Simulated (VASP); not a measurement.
Set up this calculation in VASP 6.6.1, as the native input.

| Quantity | Value |
| --- | --- |
| Task | relaxation of the atoms |
| Functional | PBEsol |
| Potentials or basis | VASP PAW PBE potentials, release 64 (Ni, W_sv, S) |
| Cutoff | 350 eV |
| k mesh | 3 × 3 × 2 |
| Occupations | gaussian, width 0.03 eV |
| Spin | collinear spin, ferromagnetic start |
| Starting moments | [2.0, 0.0, 0.0, 0.0, 0.0, 0.0, 0.0, 0.0, 0.0, 0.0, 0.0, 0.0, 0.0, 0.0, 0.0, 0.0, 0.0, 0.0, 0.0, 0.0, 0.0, 0.0, 0.0, 0.0] μB |
| Fixed moment | 2 μB |
| Hubbard terms | Ni d U = 5 eV |
| Dq | 0 |
| Further INCAR settings | LREAL = Auto; ALGO = Normal; EDIFF = 1e-05; ISYM = 0; IBRION = 2; EDIFFG = -0.03; NSW = 60 |

The structure of NiW7S16 (a cell with a defect) lies in POSCAR:

```
NiW7S16
1.0
    6.3064000000      0.0000000000      0.0000000000
   -3.1532000000      5.4615026064      0.0000000000
    0.0000000000      0.0000000000     12.3230000000
Ni W S
1 7 16
Direct
    0.1741700000      0.3394660000      0.2501290000
    0.1660420000      0.8369630000      0.2478290000
    0.6687480000      0.3245940000      0.2507190000
    0.6639930000      0.8383010000      0.2492630000
    0.3429080000      0.1726730000      0.7493450000
    0.3296130000      0.6632780000      0.7473910000
    0.8327850000      0.1692110000      0.7500780000
    0.8234900000      0.6560310000      0.7507120000
    0.1701730000      0.3387730000      0.6243420000
    0.1713720000      0.8308990000      0.6216590000
    0.6564450000      0.3266510000      0.6215030000
    0.6655260000      0.8391850000      0.6201220000
    0.3357980000      0.1685910000      0.1260830000
    0.3442650000      0.6680620000      0.1214560000
    0.8291910000      0.1651010000      0.1242550000
    0.8425810000      0.6745210000      0.1181690000
    0.1664800000      0.3348340000      0.8749440000
    0.1553200000      0.8303200000      0.8794760000
    0.6598710000      0.3366280000      0.8777560000
    0.6686750000      0.8289550000      0.8779920000
    0.3298300000      0.1623870000      0.3793690000
    0.3319590000      0.6688190000      0.3757670000
    0.8357330000      0.1690500000      0.3746090000
    0.8323380000      0.6687840000      0.3777030000
```

The cell isn't the ideal one: atoms moved at random, drawn with an rms of 0.05 Å.

These files were run (other wordings do the same):

INCAR

```
  PREC = Accurate
  ENCUT = 350
  EDIFF = 1E-5
  ISMEAR = 0
  SIGMA = 0.03
  LREAL = Auto
  LASPH = T
  NELM = 120
  ALGO = Normal
  ISIF = 2
  LWAVE = F
  LCHARG = F
  ISPIN = 2
  MAGMOM = 2 0 0 0 0 0 0 0 0 0 0 0 0 0 0 0 0 0 0 0 0 0 0 0
  LORBIT = 11
  NUPDOWN = 2
  LMAXMIX = 4
  LDAU = T
  LDAUTYPE = 2
  LDAUL = 2 -1 -1
  LDAUU = 5 0 0
  LDAUJ = 0 0 0
  LDAUPRINT = 1
  GGA = PS
  IBRION = 2
  NSW = 60
  EDIFFG = -0.03
  ISYM = 0
  KPAR = 4
```

KPOINTS

```
regular mesh
0
Gamma
  3 3 2
```

Potentials or basis: VASP PAW PBE potentials, release 64 (Ni, W_sv, S).

Command:

```console
$ cat potpaw_PBE.64/Ni/POTCAR potpaw_PBE.64/W_sv/POTCAR potpaw_PBE.64/S/POTCAR > POTCAR
$ mpirun -np 4 vasp_std > vasp.out
```

Results of the run:

* Energy gained by relaxing: 37.0 meV/atom
* Ionic steps: 55
* Pressure after relaxing: 0.5 GPa
* Largest force after relaxing: 0.026 eV/Å
* Net moment: 2.00 μB per cell
* Site moments: Ni +0.64; W +0.33, +0.19, +0.01; S +0.00, +0.01, +0.03, +0.06, +0.04 μB
* Valence electrons inside the program's atomic spheres: Ni 9.62; W 12.07, 12.06, 12.08; S 3.70, 3.67, 3.68, 3.69

Caveat: the k mesh is coarse (spacing up to 0.38 Å⁻¹), so the values aren't converged; the PAW data sets were made with another functional, which shifts forces and pressure a little; the total moment is fixed, so each spin has its own Fermi level.

Wall time 2.2 h on 4 MPI ranks on Intel(R) Xeon(R) Platinum 8488C (Sapphire Rapids), with other jobs on the host, peak memory 0.72 GiB a rank.
